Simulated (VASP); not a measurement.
# ZnCd (P-3m1) in VASP: single point with PBE

Aim: the single point of ZnCd with PBE.

All numbers are computed with VASP 6.6.1; they aren't measurements. Logs are shortened: lines on timing, memory, paths and dates and some standing lists are left out, and cuts for length are marked.

## (1) The cell of the first run

The structure is trigonal, space group P-3m1 (No. 164). The conventional cell has a = 3.148 Å, b = 3.148 Å, c = 9.477 Å, α = 90.00°, β = 90.00°, γ = 120.00°. Zn (site symmetry 3m) has 3 Cd at 2.95 Å and 9 Zn at 3.05 to 3.15 Å as nearest neighbours. Around Cd (site symmetry 3m) lie 3 Zn at 2.95 Å and 9 Cd at 3.00 to 3.15 Å.

The cell comes from a database or a generator and needn't be the stable form of this composition.

## (2) Single point, PBE (Mg replaced by Zn, lengths x 0.960, strained and moved within the space group)

File INCAR:

```
PREC = Accurate
ENCUT = 520
EDIFF = 1E-7
ISMEAR = 0
SIGMA = 0.1
LREAL = F
LASPH = T
NELM = 100
ALGO = Fast
ISIF = 2
LWAVE = F
LCHARG = F
GGA = PE
NBANDS = 32
```

File KPOINTS:

```
Automatic mesh
0
Gamma
  15 15 6
```

File POSCAR:

```
ZnCd
1.0
    3.1475043756      0.0000000000      0.0000000000
   -1.5737521878      2.7258187478      0.0000000000
    0.0000000000      0.0000000000      9.4773005522
Zn Cd
2 2
Direct
    0.3333333300      0.6666666700      0.6289740000
    0.6666666700      0.3333333300      0.3710260000
    0.6666666700      0.3333333300      0.8740650000
    0.3333333300      0.6666666700      0.1259350000
```

Potentials or basis: VASP PAW PBE potentials, release 64 (Zn, Cd).

Launch:

```bash
$ cat potpaw_PBE.64/Zn/POTCAR potpaw_PBE.64/Cd/POTCAR > POTCAR
$ mpirun -np 1 vasp_std > vasp.out
```

OUTCAR:

```text
PREC = Accurate
   ENCUT = 520
   EDIFF = 1E-7
   ISMEAR = 0
   LREAL = F
   LASPH = T
   NELM = 100
   ISIF = 2
   GGA = PE

 ion  position               nearest neighbor table
   1  0.333  0.667  0.629-   3 2.95   3 2.95   3 2.95   2 3.05   2 3.05   2 3.05
   2  0.667  0.333  0.371-   4 2.95   4 2.95   4 2.95   1 3.05   1 3.05   1 3.05
   3  0.667  0.333  0.874-   1 2.95   1 2.95   1 2.95   4 3.00   4 3.00   4 3.00
   4  0.333  0.667  0.126-   2 2.95   2 2.95   2 2.95   3 3.00   3 3.00   3 3.00

  LATTYP: Found a hexagonal cell.
 ALAT       =     3.1475043756
 C/A-ratio  =     3.0110523835

  Lattice vectors:

 A1 = (   3.1475043756,   0.0000000000,   0.0000000000)
 A2 = (  -1.5737521878,   2.7258187478,   0.0000000000)
 A3 = (   0.0000000000,   0.0000000000,   9.4773005522)

Analysis of symmetry for initial positions (statically):
=====================================================================
 Subroutine PRICEL returns:
 Original cell was already a primitive cell.

 Routine SETGRP: Setting up the symmetry group for a
 hexagonal supercell.

 Subroutine GETGRP returns: Found 12 space group operations
 (whereof 12 operations were pure point group operations)
 out of a pool of 24 trial point group operations.

The static configuration has the point symmetry D_3d.

Analysis of symmetry for dynamics (positions and initial velocities):
=====================================================================
 Subroutine PRICEL returns:
 Original cell was already a primitive cell.

 Routine SETGRP: Setting up the symmetry group for a
 hexagonal supercell.

 Subroutine GETGRP returns: Found 12 space group operations
 (whereof 12 operations were pure point group operations)
 out of a pool of 24 trial point group operations.

The dynamic configuration has the point symmetry D_3d.

 Subroutine INISYM returns: Found 12 space group operations
 (whereof 12 operations are pure point group operations),
 and found     1 'primitive' translations

----------------------------------------------------------------------------------------

                                     Primitive cell

  volume of cell :      81.3108

  direct lattice vectors                    reciprocal lattice vectors
     3.147504376  0.000000000  0.000000000     0.317712029  0.183431125  0.000000000
    -1.573752188  2.725818748  0.000000000     0.000000000  0.366862250  0.000000000
     0.000000000  0.000000000  9.477300552     0.000000000  0.000000000  0.105515278

  length of vectors
     3.147504376  3.147504376  9.477300552     0.366862250  0.366862250  0.105515278

  position of ions in fractional coordinates (direct lattice)
     0.333333330  0.666666670  0.628974000
     0.666666670  0.333333330  0.371026000
     0.666666670  0.333333330  0.874065000
     0.333333330  0.666666670  0.125935000

  ion indices of the primitive-cell ions
   primitive index   ion index
                 1           1
                 2           2
                 3           3
                 4           4

----------------------------------------------------------------------------------------

 KPOINTS: Automatic mesh

Automatic generation of k-mesh.
 Grid dimensions read from file:
 generate k-points for:   15   15    6

 Generating k-lattice:

  Cartesian coordinates                     Fractional coordinates (reciprocal lattice)
     0.021180802  0.012228742  0.000000000     0.066666667  0.000000000  0.000000000
     0.000000000  0.024457483  0.000000000     0.000000000  0.066666667  0.000000000
     0.000000000  0.000000000  0.017585880     0.000000000  0.000000000  0.166666667

  Length of vectors
     0.024457483  0.024457483  0.017585880

  Shift w.r.t. Gamma in fractional coordinates (k-lattice)
     0.000000000  0.000000000  0.000000000

 Subroutine IBZKPT returns following result:
 ===========================================

 Found    146 irreducible k-points:

 Following reciprocal coordinates:
            Coordinates               Weight
  0.000000  0.000000  0.000000      1.000000
  0.066667  0.000000  0.000000      6.000000
  0.133333  0.000000  0.000000      6.000000
  0.200000  0.000000  0.000000      6.000000
  0.266667  0.000000  0.000000      6.000000
  0.333333  0.000000  0.000000      6.000000
[... 16 lines left out ...]
  0.333333  0.200000  0.000000     12.000000
  0.400000  0.200000  0.000000      6.000000
 [... further k-points ...]
   k-points           NKPTS =    146   k-points in BZ     NKDIM =    146   number of bands    NBANDS=     32
   number of dos      NEDOS =    301   number of ions     NIONS =      4
   total plane-waves  NPLWV =  40320
   dimension x,y,z NGX =    24 NGY =   24 NGZ =   70
   dimension x,y,z NGXF=    48 NGYF=   48 NGZF=  140
   ions per type =               2   2
   NGX,Y,Z   is equivalent  to a cutoff of  12.68, 12.68, 12.28 a.u.
   NGXF,Y,Z  is equivalent  to a cutoff of  25.35, 25.35, 24.56 a.u.
 SYSTEM =  unknown system
   PREC   = accura    normal or accurate (medium, high low for compatibility)
   ISTART =      0    job   : 0-new  1-cont  2-samecut
   ICHARG =      2    charge: 1-file 2-atom 10-const
   ISPIN  =      1    spin polarized calculation?
   LNONCOLLINEAR =      F non collinear calculations
   LSORBIT =      F    spin-orbit coupling
   LASPH  =      T    aspherical Exc in radial PAW
   ENCUT  =  520.0 eV  38.22 Ry    6.18 a.u.   5.85  5.85 17.62*2*pi/ulx,y,z
   NELM   =    100;   NELMIN=  2; NELMDL= -5     # of ELM steps
   EDIFF  = 0.1E-06   stopping-criterion for ELM
   LREAL  =      F    real-space projection
   EDIFFG = 0.1E-05   stopping-criterion for IOM
   NSW    =      0    number of steps for IOM
   IBRION =     -1    ionic relax: 0-MD 1-quasi-New 2-CG
   NFREE  =      0    steps in history (QN), initial steepest desc. (CG)
   ISIF   =      2    stress and relaxation
   ISYM   =      2    0-nonsym 1-usesym 2-fastsym
   POTIM  = 0.5000    time-step for ionic-motion
   TEBEG  =    0.0;   TEEND  =   0.0 temperature during run
   PSTRESS=    0.0 pullay stress
   NELECT =      48.0000    total number of electrons
   NUPDOWN=      -1.0000    fix difference up-down
   EMIN   =  10.00;   EMAX   =-10.00  energy-range for DOS
   EFERMI =   0.00;   METHOD = LEGACY
   ISMEAR =     0;   SIGMA  =   0.10  broadening in eV -4-tet -1-fermi 0-gaus
   EFERMI_NEDOS =   21; number of points for ismear=-14 and -15
   IALGO  =     68    algorithm
   IMIX   =      4    mixing-type and parameters
     AMIX     =   0.40;   BMIX     =  1.00
     AMIX_MAG =   1.60;   BMIX_MAG =  1.00
  volume/ion in A,a.u.               =      20.33       137.18
  Fermi-wavevector in a.u.,A,eV,Ry     =   1.373323  2.595204 25.660794  1.886015
  Thomas-Fermi vector in A             =   2.498850
   LORBIT       =      0    0 simple, 1 ext, 2 COOP (PROOUT), +10 PAW based schemes
   GGA     = PE    functional components
   LHFCALC =     F    Hartree Fock is set to
   AEXX    =    0.0000 exact exchange contribution
   IVDW    =     0    specifies the selected vdW correction
   LEPSILON=     F    determine dielectric tensor
   LRPA    =     F    only Hartree local field effects (RPA)
 non-spin polarized calculation
 RMM-DIIS sequential band-by-band and
 Gauss-broadening in eV      SIGMA  =   0.10
  energy-cutoff  :      520.00
  volume of cell :       81.31
 maximum number of plane-waves:      2220
   NGX = 11   NGY = 11   NGZ = 35

 number of electron      47.9999971 magnetization

 Free energy of the ion-electron system (eV)
  ---------------------------------------------------
  ext. energy  EPLUGINS =         0.00000000
  ---------------------------------------------------
  free energy    TOTEN  =        -3.18564621 eV

  energy without entropy =       -3.17982265  energy(sigma->0) =       -3.18273443

 E-fermi :   2.4069     XC(G=0): -10.7482

 val. band max:        2.3984413712   @ k =   0.4000   0.2000   0.0000
 cond. band min:       2.4109876768   @ k =   0.4667   0.0667   0.1667
 fundamental gap:      0.0125463056
 Fermi energy:         2.4068924770

 k-point     1 :       0.0000    0.0000    0.0000
  band No.  band energies     occupation
      1      -7.3439      2.00000
      2      -6.9486      2.00000
      3      -6.8893      2.00000
      4      -6.8893      2.00000
      5      -6.8631      2.00000
      6      -6.8631      2.00000
[... 24 lines left out ...]
     31      14.5922      0.00000
     32      15.2311      0.00000

 k-point     2 :       0.0667    0.0000    0.0000
  band No.  band energies     occupation
      1      -7.3160      2.00000
      2      -6.9426      2.00000
      3      -6.8940      2.00000
      4      -6.8684      2.00000
      5      -6.8604      2.00000
      6      -6.8413      2.00000
[... 24 lines left out ...]
     31      14.1630      0.00000
     32      14.3009      0.00000

 k-point     3 :       0.1333    0.0000    0.0000
  band No.  band energies     occupation
      1      -7.2586      2.00000
      2      -6.9710      2.00000
      3      -6.9188      2.00000
      4      -6.8348      2.00000
      5      -6.7951      2.00000
      6      -6.7714      2.00000
[... 24 lines left out ...]
     31      12.0761      0.00000
     32      13.5225      0.00000

 k-point     4 :       0.2000    0.0000    0.0000
  band No.  band energies     occupation
      1      -7.2452      2.00000
      2      -7.0509      2.00000
      3      -6.8927      2.00000
      4      -6.8435      2.00000
      5      -6.7545      2.00000
      6      -6.7110      2.00000
[... 654 lines left out ...]
     31       6.9131      0.00000
     32      10.2698      0.00000

 k-point    23 :       0.3333    0.2000    0.0000
  band No.  band energies     occupation
      1      -7.2752      2.00000
      2      -7.2133      2.00000
      3      -7.1048      2.00000
      4      -6.9160      2.00000
      5      -6.8614      2.00000
      6      -6.5768      2.00000
[... 24 lines left out ...]
     31       6.5658      0.00000
     32       8.6116      0.00000

 k-point    24 :       0.4000    0.2000    0.0000
  band No.  band energies     occupation
      1      -7.2933      2.00000
      2      -7.2150      2.00000
      3      -7.1096      2.00000
      4      -6.9315      2.00000
      5      -6.8722      2.00000
      6      -6.5061      2.00000
[... 24 lines left out ...]
     31       6.8012      0.00000
     32       7.4029      0.00000

 [... further k-points ...]

------------------------ aborting loop because EDIFF is reached ----------------------------------------

  FORCE on cell =-STRESS in cart. coord.  units (eV):
  Direction    XX          YY          ZZ          XY          YZ          ZX
  --------------------------------------------------------------------------------------
  -------------------------------------------------------------------------------------
  Total       -0.7433822     -0.7433822     -0.9664043      0.0000000     -0.0000000      0.0000000
  in kB      -14.6478790    -14.6478790    -19.0423901      0.0000000     -0.0000000      0.0000000
  external PRESSURE =     -16.1127160 kB  Pullay stress =       0.0000000 kB

 VOLUME and BASIS-vectors are now :
 -----------------------------------------------------------------------------
  energy-cutoff  :      520.00
  volume of cell :       81.31
      direct lattice vectors                 reciprocal lattice vectors
     3.147504376  0.000000000  0.000000000     0.317712029  0.183431125  0.000000000
    -1.573752188  2.725818748  0.000000000     0.000000000  0.366862250  0.000000000
     0.000000000  0.000000000  9.477300552     0.000000000  0.000000000  0.105515278

 POSITION                                       TOTAL-FORCE (eV/Angst)
 -----------------------------------------------------------------------------------
     -0.00000      1.81721      5.96098         0.000000     -0.000000     -0.544227
      1.57375      0.90861      3.51632        -0.000000      0.000000      0.544227
      1.57375      0.90861      8.28378        -0.000000      0.000000     -0.507161
     -0.00000      1.81721      1.19352        -0.000000      0.000000      0.507161
 -----------------------------------------------------------------------------------
    total drift:                                0.000000      0.000000      0.000000

  FREE ENERGIE OF THE ION-ELECTRON SYSTEM (eV)
  ---------------------------------------------------
  free  energy   TOTEN  =        -3.1856462083 eV

  energy  without entropy=       -3.1798226470  energy(sigma->0) =       -3.18273443
```

It took 2.9 min on 1 thread of AMD EPYC 9R45 (Zen 5), shared host; peak memory 0.4 GiB.

What came out:

```
Free energy            : -3.1856 eV
Pressure               : -1.6 GPa
Largest force          : 0.544 eV/Å
Band gap on the k mesh : none (metal or under the smearing width)
```

Forces in eV/Å, atoms in the order of the input:
```
Zn   0.000  0.000 -0.544
Zn   0.000  0.000  0.544
Cd   0.000  0.000 -0.507
Cd   0.000  0.000  0.507
```
